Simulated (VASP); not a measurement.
# ScPt (Pm-3m) in VASP: single point with PBEsol

Aim: the single point of ScPt with PBEsol.

All numbers are computed with VASP 6.6.1; they aren't measurements. Logs are shortened: lines on timing, memory, paths and dates and some standing lists are left out, and cuts for length are marked.

## 1. The cell of the first run

Symmetry: Pm-3m, No. 221, cubic system. The conventional cell has a = 3.270 Å, b = 3.270 Å, c = 3.270 Å, α = 90.00°, β = 90.00°, γ = 90.00°. Sc (site symmetry m-3m) has 8 Pt at 2.83 Å and 6 Sc at 3.27 Å within 3.7 Å. Within 3.7 Å of Pt (site symmetry m-3m) lie 8 Sc at 2.83 Å and 6 Pt at 3.27 Å.

## 2. Single point, PBEsol

INCAR reads:

```
PREC = Accurate ; ENCUT = 500
EDIFF = 1E-6 ; ISMEAR = 1
SIGMA = 0.1 ; LREAL = F
LASPH = T ; NELM = 120
ALGO = Normal ; ISIF = 2
LWAVE = F ; LCHARG = T
GGA = PS ; LELF = T
LVHAR = T ; NBANDS = 18
GGA_COMPAT = F
```

KPOINTS reads:

```
Automatic mesh
0
Gamma
  8 8 8
```

POSCAR reads:

```
ScPt
1.0
    3.2700000000      0.0000000000      0.0000000000
    0.0000000000      3.2700000000      0.0000000000
    0.0000000000      0.0000000000      3.2700000000
Sc Pt
1 1
Direct
    0.5000000000      0.5000000000      0.5000000000
    0.0000000000      0.0000000000      0.0000000000
```

Potentials or basis: VASP PAW PBE potentials, release 64 (Sc_sv, Pt).

On the command line:

```bash
$ cat potpaw_PBE.64/Sc_sv/POTCAR potpaw_PBE.64/Pt/POTCAR > POTCAR
$ mpirun -np 1 vasp_std > vasp.out
```

OUTCAR:

```text
PREC = Accurate
   ENCUT = 500
   EDIFF = 1E-6
   ISMEAR = 1
   LREAL = F
   LASPH = T
   NELM = 120
   ISIF = 2
   GGA = PS

 ion  position               nearest neighbor table
   1  0.500  0.500  0.500-   2 2.83   2 2.83   2 2.83   2 2.83   2 2.83   2 2.83   2 2.83   2 2.83

   2  0.000  0.000  0.000-   1 2.83   1 2.83   1 2.83   1 2.83   1 2.83   1 2.83   1 2.83   1 2.83

  LATTYP: Found a simple cubic cell.
 ALAT       =     3.2700000000

  Lattice vectors:

 A1 = (   3.2700000000,   0.0000000000,   0.0000000000)
 A2 = (   0.0000000000,   3.2700000000,   0.0000000000)
 A3 = (   0.0000000000,   0.0000000000,   3.2700000000)

Analysis of symmetry for initial positions (statically):
=====================================================================
 Subroutine PRICEL returns:
 Original cell was already a primitive cell.

 Routine SETGRP: Setting up the symmetry group for a
 simple cubic supercell.

 Subroutine GETGRP returns: Found 48 space group operations
 (whereof 48 operations were pure point group operations)
 out of a pool of 48 trial point group operations.

The static configuration has the point symmetry O_h .

Analysis of symmetry for dynamics (positions and initial velocities):
=====================================================================
 Subroutine PRICEL returns:
 Original cell was already a primitive cell.

 Routine SETGRP: Setting up the symmetry group for a
 simple cubic supercell.

 Subroutine GETGRP returns: Found 48 space group operations
 (whereof 48 operations were pure point group operations)
 out of a pool of 48 trial point group operations.

The dynamic configuration has the point symmetry O_h .

 Subroutine INISYM returns: Found 48 space group operations
 (whereof 48 operations are pure point group operations),
 and found     1 'primitive' translations

----------------------------------------------------------------------------------------

                                     Primitive cell

  volume of cell :      34.9658

  direct lattice vectors                    reciprocal lattice vectors
     3.270000000  0.000000000  0.000000000     0.305810398  0.000000000  0.000000000
     0.000000000  3.270000000  0.000000000     0.000000000  0.305810398  0.000000000
     0.000000000  0.000000000  3.270000000     0.000000000  0.000000000  0.305810398

  length of vectors
     3.270000000  3.270000000  3.270000000     0.305810398  0.305810398  0.305810398

  position of ions in fractional coordinates (direct lattice)
     0.500000000  0.500000000  0.500000000
     0.000000000  0.000000000  0.000000000

  ion indices of the primitive-cell ions
   primitive index   ion index
                 1           1
                 2           2

----------------------------------------------------------------------------------------

 KPOINTS: Automatic mesh

Automatic generation of k-mesh.
 Grid dimensions read from file:
 generate k-points for:    8    8    8

 Generating k-lattice:

  Cartesian coordinates                     Fractional coordinates (reciprocal lattice)
     0.038226300  0.000000000  0.000000000     0.125000000  0.000000000  0.000000000
     0.000000000  0.038226300  0.000000000     0.000000000  0.125000000  0.000000000
     0.000000000  0.000000000  0.038226300     0.000000000  0.000000000  0.125000000

  Length of vectors
     0.038226300  0.038226300  0.038226300

  Shift w.r.t. Gamma in fractional coordinates (k-lattice)
     0.000000000  0.000000000  0.000000000

 Subroutine IBZKPT returns following result:
 ===========================================

 Found     35 irreducible k-points:

 Following reciprocal coordinates:
            Coordinates               Weight
  0.000000  0.000000  0.000000      1.000000
  0.125000  0.000000  0.000000      6.000000
  0.250000  0.000000  0.000000      6.000000
  0.375000  0.000000  0.000000      6.000000
  0.500000  0.000000  0.000000      3.000000
  0.125000  0.125000  0.000000     12.000000
[... 16 lines left out ...]
  0.375000  0.375000  0.125000     24.000000
  0.500000  0.375000  0.125000     24.000000
 [... further k-points ...]
   k-points           NKPTS =     35   k-points in BZ     NKDIM =     35   number of bands    NBANDS=     18
   number of dos      NEDOS =    301   number of ions     NIONS =      2
   total plane-waves  NPLWV =  13824
   dimension x,y,z NGX =    24 NGY =   24 NGZ =   24
   dimension x,y,z NGXF=    48 NGYF=   48 NGZF=   48
   ions per type =               1   1
   NGX,Y,Z   is equivalent  to a cutoff of  12.20, 12.20, 12.20 a.u.
   NGXF,Y,Z  is equivalent  to a cutoff of  24.40, 24.40, 24.40 a.u.
 SYSTEM =  unknown system
   PREC   = accura    normal or accurate (medium, high low for compatibility)
   ISTART =      0    job   : 0-new  1-cont  2-samecut
   ICHARG =      2    charge: 1-file 2-atom 10-const
   ISPIN  =      1    spin polarized calculation?
   LNONCOLLINEAR =      F non collinear calculations
   LSORBIT =      F    spin-orbit coupling
   LASPH  =      T    aspherical Exc in radial PAW
   ENCUT  =  500.0 eV  36.75 Ry    6.06 a.u.   5.96  5.96  5.96*2*pi/ulx,y,z
   NELM   =    120;   NELMIN=  2; NELMDL= -5     # of ELM steps
   EDIFF  = 0.1E-05   stopping-criterion for ELM
   LREAL  =      F    real-space projection
   EDIFFG = 0.1E-04   stopping-criterion for IOM
   NSW    =      0    number of steps for IOM
   IBRION =     -1    ionic relax: 0-MD 1-quasi-New 2-CG
   NFREE  =      0    steps in history (QN), initial steepest desc. (CG)
   ISIF   =      2    stress and relaxation
   ISYM   =      2    0-nonsym 1-usesym 2-fastsym
   POTIM  = 0.5000    time-step for ionic-motion
   TEBEG  =    0.0;   TEEND  =   0.0 temperature during run
   PSTRESS=    0.0 pullay stress
   NELECT =      21.0000    total number of electrons
   NUPDOWN=      -1.0000    fix difference up-down
   EMIN   =  10.00;   EMAX   =-10.00  energy-range for DOS
   EFERMI =   0.00;   METHOD = LEGACY
   ISMEAR =     1;   SIGMA  =   0.10  broadening in eV -4-tet -1-fermi 0-gaus
   EFERMI_NEDOS =   21; number of points for ismear=-14 and -15
   IALGO  =     38    algorithm
   IMIX   =      4    mixing-type and parameters
     AMIX     =   0.40;   BMIX     =  1.00
     AMIX_MAG =   1.60;   BMIX_MAG =  1.00
  volume/ion in A,a.u.               =      17.48       117.98
  Fermi-wavevector in a.u.,A,eV,Ry     =   1.381233  2.610151 25.957245  1.907804
  Thomas-Fermi vector in A             =   2.506036
   LORBIT       =      0    0 simple, 1 ext, 2 COOP (PROOUT), +10 PAW based schemes
   GGA     = PS    functional components
   LHFCALC =     F    Hartree Fock is set to
   AEXX    =    0.0000 exact exchange contribution
   IVDW    =     0    specifies the selected vdW correction
   LEPSILON=     F    determine dielectric tensor
   LRPA    =     F    only Hartree local field effects (RPA)
 non-spin polarized calculation
 Methfessel and Paxton  Order N= 1 SIGMA  =   0.10
  energy-cutoff  :      500.00
  volume of cell :       34.97
 maximum number of plane-waves:       912
 NGX is ok and might be reduce to    24
   NGX = 11   NGY = 11   NGZ = 11

 number of electron      20.9999992 magnetization

 Free energy of the ion-electron system (eV)
  ---------------------------------------------------
  ext. energy  EPLUGINS =         0.00000000
  ---------------------------------------------------
  free energy    TOTEN  =       -15.96897184 eV

  energy without entropy =      -15.96851984  energy(sigma->0) =      -15.96882117

 E-fermi :   8.0105     XC(G=0): -12.1153

 val. band max:        7.9729838104   @ k =   0.3750   0.0000   0.0000
 cond. band min:       8.0411078276   @ k =   0.3750   0.0000   0.0000
 fundamental gap:      0.0681240171
 Fermi energy:         8.0104875072

 k-point     1 :       0.0000    0.0000    0.0000
  band No.  band energies     occupation
      1     -41.6998      2.00000
      2     -20.3193      2.00000
      3     -20.3193      2.00000
      4     -20.3193      2.00000
      5      -0.2482      2.00000
      6       2.6545      2.00000
[... 10 lines left out ...]
     17      15.1700      0.00000
     18      15.1700      0.00000

 k-point     2 :       0.1250    0.0000    0.0000
  band No.  band energies     occupation
      1     -41.6964      2.00000
      2     -20.3558      2.00000
      3     -20.3175      2.00000
      4     -20.3175      2.00000
      5       0.0364      2.00000
      6       2.7563      2.00000
[... 10 lines left out ...]
     17      16.0618      0.00000
     18      16.0618      0.00000

 k-point     3 :       0.2500    0.0000    0.0000
  band No.  band energies     occupation
      1     -41.6882      2.00000
      2     -20.4430      2.00000
      3     -20.3131      2.00000
      4     -20.3131      2.00000
      5       0.8171      2.00000
      6       3.0280      2.00000
[... 10 lines left out ...]
     17      17.9746      0.00000
     18      17.9746      0.00000

 k-point     4 :       0.3750    0.0000    0.0000
  band No.  band energies     occupation
      1     -41.6801      2.00000
      2     -20.5289      2.00000
      3     -20.3087      2.00000
      4     -20.3087      2.00000
      5       1.7945      2.00000
      6       3.3509      2.00000
[... 375 lines left out ...]
      4     -20.3262      2.00000
      5       2.7901      2.00000
      6       3.2273      2.00000
[... 10 lines left out ...]
     17      16.5068      0.00000
     18      18.8458      0.00000

 k-point    23 :       0.3750    0.3750    0.1250
  band No.  band energies     occupation
      1     -41.6606      2.00000
      2     -20.4926      2.00000
      3     -20.4854      2.00000
      4     -20.3213      2.00000
      5       2.6558      2.00000
      6       3.0412      2.00000
[... 10 lines left out ...]
     17      14.8418      0.00000
     18      18.1532      0.00000

 k-point    24 :       0.5000    0.3750    0.1250
  band No.  band energies     occupation
      1     -41.6577      2.00000
      2     -20.5200      2.00000
      3     -20.4833      2.00000
      4     -20.3180      2.00000
      5       2.7248      2.00000
      6       2.8497      2.00000
[... 10 lines left out ...]
     17      14.8299      0.00000
     18      17.4119      0.00000

 [... further k-points ...]
[... 5 lines left out ...]
  --------------------------------------------------------------------------------------
  -------------------------------------------------------------------------------------
  Total       -0.2970805     -0.2970805     -0.2970805      0.0000000      0.0000000      0.0000000
  in kB      -13.6126120    -13.6126120    -13.6126120      0.0000000      0.0000000      0.0000000
  external PRESSURE =     -13.6126120 kB  Pullay stress =       0.0000000 kB

 VOLUME and BASIS-vectors are now :
 -----------------------------------------------------------------------------
  energy-cutoff  :      500.00
  volume of cell :       34.97
      direct lattice vectors                 reciprocal lattice vectors
     3.270000000  0.000000000  0.000000000     0.305810398  0.000000000  0.000000000
     0.000000000  3.270000000  0.000000000     0.000000000  0.305810398  0.000000000
     0.000000000  0.000000000  3.270000000     0.000000000  0.000000000  0.305810398

 POSITION                                       TOTAL-FORCE (eV/Angst)
 -----------------------------------------------------------------------------------
      1.63500      1.63500      1.63500         0.000000      0.000000      0.000000
      0.00000      0.00000      0.00000         0.000000      0.000000      0.000000
 -----------------------------------------------------------------------------------
    total drift:                                0.000000      0.000000     -0.000000

  FREE ENERGIE OF THE ION-ELECTRON SYSTEM (eV)
  ---------------------------------------------------
  free  energy   TOTEN  =       -15.9689718397 eV

  energy  without entropy=      -15.9685198411  energy(sigma->0) =      -15.96882117
```

Run time: 18 s. Hardware: 1 thread of Intel Xeon 8259CL, shared host; peak memory 0.15 GiB.

Results:

* Free energy: -15.9690 eV
* Pressure: -1.4 GPa
* Band gap on the k mesh: zero (an odd number of electrons rules out a gap without spin polarisation)

Levels at points of the mesh, in eV from the Fermi level:
| k point | band 7 | band 8 | band 9 | band 10 | band 11 | band 12 | band 13 | band 14 |
| --- | --- | --- | --- | --- | --- | --- | --- | --- |
| (0.00, 0.00, 0.00) | -5.36 | -2.96 | -2.96 | -2.96 | 1.35 | 1.35 | 3.37 | 3.37 |
| (0.50, 0.00, 0.00) | -3.48 | -3.35 | -3.35 | -2.56 | -1.03 | -0.23 | 1.09 | 1.09 |
| (0.50, 0.50, 0.00) | -4.01 | -4.01 | -1.72 | -0.93 | 0.15 | 0.15 | 1.86 | 3.43 |
| (0.50, 0.50, 0.50) | -4.45 | -1.66 | -1.66 | -1.53 | -1.53 | -1.53 | 2.93 | 3.60 |

Caveat: the PAW data sets were made with another functional, which shifts forces and pressure a little; spin-orbit coupling is left out, which moves the levels of the heavy elements.
